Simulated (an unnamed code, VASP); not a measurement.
# ZnCu: VASP beside the unnamed code, part 2 of 2

Wanted: the spread between two codes on one cell, functional and k mesh. The cell is taken from a series of runs on this material, whose earlier steps may have relaxed, scaled, displaced or heated it; both programs get it as it stands.

VASP 6.6.1 and the unnamed code.

So far: The structure; VASP: zone-centre phonons, PBEsol.

### 3. The unnamed code: zone-centre phonons, PBEsol

Level of this step: the unnamed code beside VASP: Kohn-Sham DFT, plane waves, PBEsol (unnamed code).

The unnamed code runs on its default PAW (the set named soft_2) files.

The same cell, functional, mesh and smearing now go to the unnamed code, which takes its cutoff from its data sets.

File input.yaml:

```yaml
crystal:
  lattice:
    - [2.9081802447, 0.0, 0.0]
    - [0.0, 2.9081802447, 0.0]
    - [0.0, 0.0, 2.9081802447]
  atoms:
    - { symbol: Zn, position: [0.5, 0.5, 0.5] }
    - { symbol: Cu, position: [0.0, 0.0, 0.0] }
kpoints:
  mp_grid: { grid: [16, 16, 16] }
hamiltonian:
  xc: pbesol
scf:
  occupations: { method: methfessel_paxton, width: 0.2 }
output:
  eigenvalues: true
phonons:
  method: dfpt
  qmesh: [4, 4, 4]
  temperatures: { t_max: 1000, t_step: 50 }
  qpath:
    path:
      - [[0.0, 0.0, 0.0], [0.0, 0.5, 0.0], [0.5, 0.5, 0.0], [0.0, 0.0, 0.0], [0.5, 0.5, 0.5], [0.0, 0.5, 0.0]]
      - [[0.5, 0.5, 0.5], [0.5, 0.5, 0.0]]
    npoints: 10
```

Run with:

```console
$ dft run input.yaml --threads 4 --pin off --max-ram 8192MiB --backend cpu --events-out ev --progress --plain --runs-dir out
```

Numbers of over 12 decimals in the logs are rounded to 6 here.

The program printed:

```text
Engine: dft, aarch64-unknown-linux-gnu
Pseudopotentials: kind: paw
Pseudopotential: Zn, paw, valence charge 12, recommended cutoff 420 eV (normal), Zn.paw
Pseudopotential: Cu, paw, valence charge 19, recommended cutoff 420 eV (normal), Cu.paw
Functional definition: PBEsol
  exchange = pbesol_x
  correlation = pbesol_c
Crystal: 2 atoms, lattice volume = 24.596 Å³
Basis set: ecut = 420 eV, 461 PW (Γ), exchange–correlation on 40×40×40 points (8 copies of the dense FFT grid, shifted against one another)
Bands: 20, of which v1, the nominal top of the filled ones, is band 16 counted from 1 (15 counted from 0)
Symmetry: 48 space group operations
k-points: 165 of 4096
Non-local potential: Zn, projectors of the file, l = 0: 2, l = 1: 2, l = 2: 3, l = 3: 1
Non-local potential: Cu, projectors of the file, l = 0: 3, l = 1: 2, l = 2: 3, l = 3: 1
PAW form: soft (Blöchl's): semilocal exchange-correlation on the pseudo side does not see the compensation charge
PAW frozen core: Zn, regenerated for the run's functional, and the local potential with it (the file was generated under x = pbe(κ = 0.804, μ = 0.219515), c = pbe(β = 0.066725))
PAW frozen core: Cu, regenerated for the run's functional, and the local potential with it (the file was generated under x = pbe(κ = 0.804, μ = 0.219515), c = pbe(β = 0.066725))
PAW one-centre angular grid: Zn, 590 points (default); XC on 64 Gauss nodes
PAW one-centre angular grid: Cu, 590 points (default); XC on 64 Gauss nodes
Initial density: superposition of atomic densities (neutral atoms: chi_scale 0, normalization atom), corrected by the library's trained network
Initial wavefunctions: pseudopotential atomic-orbital guess
Functional: x = pbesol(κ = 0.804, μ = 0.123457), c = pbesol(β = 0.046)
SCF iter   1: F=—  HF=-9869.887513 eV  |F-HF|=—  |Δ(HF+E_count)|=         —  Δρ=1.39e-2  dr2=2.54e-2  ethr=1.77e-3  ⟨swp⟩=5.0  Hψ=13691  notcnv=0
preconditioner: auto → none  [metal: Δε(μ)=0.032 eV  Ē_g=12.983 eV  σ=0.200 eV  W_gap=0.13  n_scr=6 (ndim 8)  ℏωp=35.9 eV  f_vac=0.000  D(μ)=0.58/eV (n_scr^D=0)  sad-step TF]
SCF iter   2: F=—  HF=-9869.882483 eV  |F-HF|=—  |Δ(HF+E_count)|=   5.03e-3  S|Δr|=    0.00e0  Δρ=2.84e-3  dr2=1.27e-3  ethr=8.20e-5  ⟨swp⟩=2.2  Hψ=5877  notcnv=0
SCF iter   3: F=—  HF=-9869.882178 eV  |F-HF|=—  |Δ(HF+E_count)|=   3.05e-4  S|Δr|=    0.00e0  Δρ=9.88e-4  dr2=1.35e-4  ethr=4.09e-6  ⟨swp⟩=1.1  Hψ=3296  notcnv=0  defer=2
SCF iter   4: F=—  HF=-9869.882130 eV  |F-HF|=—  |Δ(HF+E_count)|=   4.80e-5  S|Δr|=    0.00e0  Δρ=2.03e-4  dr2=5.39e-6  ethr=4.36e-7  ⟨swp⟩=2.0  Hψ=4841  notcnv=0  defer=7
SCF iter   5: F=—  HF=-9869.882121 eV  |F-HF|=—  |Δ(HF+E_count)|=   9.52e-6  S|Δr|=    0.00e0  Δρ=4.54e-5  dr2=2.18e-7  ethr=1.74e-8  ⟨swp⟩=2.0  Hψ=5058  notcnv=0  defer=7
SCF iter   6: F=—  HF=-9869.882123 eV  |F-HF|=—  |Δ(HF+E_count)|=   2.88e-6  S|Δr|=    0.00e0  Δρ=4.98e-6  dr2=2.12e-9  ethr=7.04e-10  ⟨swp⟩=2.0  Hψ=5342  notcnv=0  defer=7
SCF iter   7: F=—  HF=-9869.882123 eV  |F-HF|=—  |Δ(HF+E_count)|=   5.74e-9  S|Δr|=    0.00e0  Δρ=8.46e-7  dr2=9.98e-11  ethr=6.85e-12  ⟨swp⟩=2.2  Hψ=5725  notcnv=0  defer=7
SCF iter   8: F=-9869.882123 eV  HF=-9869.882123 eV  |F-HF|=1.82e-12  |Δ(HF+E_count)|=  5.64e-11  S|Δr|=    0.00e0  Δρ=3.43e-8  dr2=9.60e-14  ethr=1.00e-12  ⟨swp⟩=6.8  Hψ=16027  notcnv=0
SCF 1 converged in 8 iterations: F = -9869.882123 eV  dr2 = 9.60e-14
  greatest PAW one-centre occupation: 1.000 electrons in one spin orbital (limit 2), on the Cu atom at site 1 (counted from 0), in its partial waves of l = 0
phonons: the bands overlap, so this run is a metal and interpolates without the dipole-dipole term. If the crystal is really an insulator or semiconductor, its LO-TO splitting is missing
NSCF: frozen V_eff on 165 k-points
NSCF: frozen V_eff on 405 k-points
DFPT response loops at q = (0, 0, 0) (fractional): preconditioner auto → Kerker (q_TF=auto, 2.836 Å⁻¹) (partly filled bands, converged f_vac=0.000); β = 1.00, the filter's whole step (`scf.mixing.beta` (0.50) is not read by the response loops under this deck's `scf.mixing.preconditioner`; to damp them name `kerker` or `kerker_dos`, under which they read `scf.mixing.beta`, and type it under 1.00, their step now; both keys bind the ground state too); Broyden in place of MSR1
NSCF: frozen V_eff on 2592 k-points
DFPT response loops at q = (0, 0, 0.25) (fractional): mixed as the last ones told, above
NSCF: frozen V_eff on 1458 k-points
DFPT response loops at q = (0, 0, -0.5) (fractional): mixed as the last ones told, above
NSCF: frozen V_eff on 4608 k-points
DFPT response loops at q = (0, 0.25, 0.25) (fractional): mixed as the last ones told, above
NSCF: frozen V_eff on 2592 k-points
DFPT response loops at q = (0, 0.25, -0.5) (fractional): mixed as the last ones told, above
NSCF: frozen V_eff on 1458 k-points
DFPT response loops at q = (0, -0.5, -0.5) (fractional): mixed as the last ones told, above
NSCF: frozen V_eff on 4352 k-points
DFPT response loops at q = (0.25, 0.25, 0.25) (fractional): mixed as the last ones told, above
NSCF: frozen V_eff on 4608 k-points
DFPT response loops at q = (0.25, 0.25, -0.5) (fractional): mixed as the last ones told, above
NSCF: frozen V_eff on 2592 k-points
DFPT response loops at q = (0.25, -0.5, -0.5) (fractional): mixed as the last ones told, above
NSCF: frozen V_eff on 810 k-points
DFPT response loops at q = (-0.5, -0.5, -0.5) (fractional): mixed as the last ones told, above
SCF converged after 8 iterations
Stability not checked: this state was not tested for a lower state beside it, because cold or Methfessel-Paxton smearing, or corrected tetrahedra, fill the levels in a way that the test cannot read (fill_not_monotonic; see scf.lower_state_search)
Free energy (F): -9869.882123 eV
Harris-Foulkes:  -9869.882123 eV  (|F-HF|=1.82e-12)
Internal energy: -9869.880930 eV  (E = F + TS)
E sigma→0 (E₀):  -9869.881825 eV
Entropy (-TS):   -0.001194 eV (-0.597 meV/atom)
Fermi energy:    15.040898 eV
--- Per-component energies (eV) ---
  E_band       = -302.564504
  E_kinetic    = 432.879322
  E_local      = -5699.910325  (includes V_loc(G=0)·N_el)
  E_nonlocal   = 1003.609729
  E_hartree    = 2485.818906
  E_xc         = -226.429007
  E_vxc        = -170.137243  (∫ρ·V_xc dr)
  E_paw        = -3414.236565  (= ΣΔE_a)
  E_vpaw       = -840.643622  (= ΣTr[D̂ρ^β])
  E_aug_tail   = -0.000161  (compensation charges beyond the density's cutoff)
  E_ewald      = -4452.616384
  E_core_change = 1.003557  (= ΣΔE_core)
  E_smearing   = -0.001194  (= −TS)
  E_closure    = 0.000000  (closes the sum)
  Σ components = -9869.882123   (vs F -9869.882123, Δ=0.00e0)
--- Band table (eV; the first three rows and the last of 165) ---
  k-point 0: bands = [... 12 lower, 12.2762, 12.2762, 12.2762, 21.3215, 21.3215, 21.3215, 26.5165, 26.5165]
  k-point 1: bands = [... 12 lower, 12.2495, 12.2495, 12.2728, 20.6224, 21.4346, 21.4346, 26.5531, 26.9528]
  k-point 2: bands = [... 12 lower, 12.1755, 12.1755, 12.2632, 19.1629, 21.7673, 21.7673, 26.6636, 27.3315]
  k-point 164: bands = [... 12 lower, 12.5485, 12.5485, 19.1319, 19.4263, 19.4263, 19.4263, 19.6794, 19.6794]
--- Phonons (Γ-DFPT): 2 representative perturbations + reference (Σ response iterations 8) ---
  ASR residual: 7.685e-6 → 0.000e0 eV/Å²; symmetrization residual: 1.924e-6 eV/Å²
  ASR residual per site (eV/Å²): 7.69e-6 6.79e-6
  Γ frequencies (cm⁻¹): 0.00 0.00 0.00 210.33 210.33 210.33
--- Phonons (arbitrary-q DFPT): 10 irreducible q on the 4×4×4 mesh ---
  q = [0.0000, 0.0000, 0.0000] (star 1, of the zone-centre solve; hermiticity 7.34e-7, symmetrization 4.42e-12): -0.00 -0.00 -0.00 210.33 210.33 210.33
  q = [0.0000, 0.0000, 0.2500] (star 6, 4 solved perturbations in 4032 linear systems a pass and spin channel, the states on 1296 of 4096 k-point pairs; hermiticity 1.04e-6, symmetrization 3.51e-12): 88.96 88.96 104.43 194.79 194.79 204.87
  q = [0.0000, 0.0000, -0.5000] (star 3, 4 solved perturbations in 2268 linear systems a pass and spin channel, the states on 729 of 4096 k-point pairs; hermiticity 4.95e-9, symmetrization 2.47e-9): 151.26 151.26 152.06 152.06 161.14 183.61
  q = [0.0000, 0.2500, 0.2500] (star 12, 4 solved perturbations in 7056 linear systems a pass and spin channel, the states on 2304 of 4096 k-point pairs; hermiticity 1.07e-6, symmetrization 5.06e-13): 19.94 118.17 148.04 176.69 183.21 224.24
  q = [0.0000, 0.2500, -0.5000] (star 12, 6 solved perturbations on 1296 of 4096 k-point pairs; hermiticity 1.39e-6, symmetrization 1.06e-7): 81.02 81.22 154.22 156.54 214.10 220.95
  q = [0.0000, -0.5000, -0.5000] (star 3, 4 solved perturbations in 2268 linear systems a pass and spin channel, the states on 729 of 4096 k-point pairs; hermiticity 3.14e-7, symmetrization 3.51e-11): 23.28 23.28 158.47 167.14 236.43 236.43
  q = [0.2500, 0.2500, 0.2500] (star 8, 2 solved perturbations on 2176 of 4096 k-point pairs; hermiticity 3.96e-7, symmetrization 3.05e-12): 79.29 79.29 124.55 199.95 204.98 204.98
  q = [0.2500, 0.2500, -0.5000] (star 12, 4 solved perturbations in 7056 linear systems a pass and spin channel, the states on 2304 of 4096 k-point pairs; hermiticity 5.35e-7, symmetrization 1.83e-9): 78.74 88.38 140.89 159.40 212.32 219.51
  q = [0.2500, -0.5000, -0.5000] (star 6, 4 solved perturbations in 4032 linear systems a pass and spin channel, the states on 1296 of 4096 k-point pairs; hermiticity 1.54e-7, symmetrization 1.09e-8): 78.81 78.81 148.43 160.84 215.57 215.57
  q = [-0.5000, -0.5000, -0.5000] (star 1, 2 solved perturbations on 405 of 4096 k-point pairs; hermiticity 2.37e-10, symmetrization 1.19e-10): 149.07 149.07 149.07 173.15 173.15 173.15
  sum rule: each row above includes the acoustic sum rule's correction from the zone centre's row sums; it moved no ω² by more than (0.18 cm⁻¹)²
  mesh force constants: q→R imaginary residual 3.82e-18; ASR residual 7.685e-6 → 0.000e0 eV/Å²; symmetrization residual 1.155e-14 eV/Å²
  interpolated dispersion: 62 rows × 6 modes
  density of states and harmonic sums: on the 24×24×24 q-mesh, interpolated from the force constants of a 4×4×4 supercell (no non-analytic term)
  largest difference from the sums on the solved wave vectors: F 6.32e-3 eV, S 1.03e-5 and C_V 4.02e-6 eV/K
  zero-point energy: 0.055266 eV/cell   skipped modes (ω ≤ 0): 3   left out of the sums: 3.62e-5 of the cell's modes: C_V's classical limit lies that fraction below 3 k_B per atom; for a crystal, a wire or a layer, F and S can be off by more, and a phonons.interpolated_qmesh denser along its periods is the remedy for the sampling
```

Run time: 14 min. Hardware: 4 threads of Arm Neoverse N1, shared host; peak memory 3.2 GiB.

### 4. Side by side

Known differences besides the potentials themselves: VASP's run holds the zone centre alone; the data sets hold 31 valence electrons in the unnamed code (on its default PAW (the set named soft_2) files) and 23 in VASP; the cutoff is 420 eV in the unnamed code and 600 eV in VASP; the unnamed code makes its cores anew for this functional, VASP keeps those of its PBE data sets. Total energies have different zeros and are not compared.

Compared:

```tsv
quantity	unnamed code	VASP	difference
optical mode 1 to 3 (cm⁻¹)	210.3	212.4	-1.00 %
```

Modes are paired by rising frequency, not by their patterns, so a pair may set unlike modes beside each other; they are those without the splitting of longitudinal modes.

### 5. Outcome

| Property | Result |
| --- | --- |
| r.m.s. difference of the optical zone-centre modes, each program's sorted by frequency (zone-centre phonons, PBEsol) | 2.1 cm⁻¹ |
| difference in optical mode 1 to 3 (zone-centre phonons, PBEsol) | -1.0 % |

The r.m.s. difference of the optical zone-centre modes, each program's sorted by frequency is 2.1 cm⁻¹ (zone-centre phonons, PBEsol). The data sets hold unlike numbers of valence electrons (31 in the unnamed code and 23 in VASP), so part of the differences may come from the potentials. Among the rows given in per cent, the largest difference of the zone-centre phonons, PBEsol pair is in optical mode 1 to 3, -1.0 %. How closely two codes agree says nothing of how well the functional describes the real material.

[Lines on the potential files, build, host, timing and source positions are cut from VASP's logs without a mark.]

[Logs are printed without paths, hosts, clocks, repeated set-up lines and the standing remarks that a program may print on its own settings, such as how far it seeks lower states.]

[Hosts, paths, dates, database ids (printed as entryN), source tags and the programs' standing remarks are cut or masked in the printed files.]

[VASP runs that did not converge can be left out without a line of their own.]
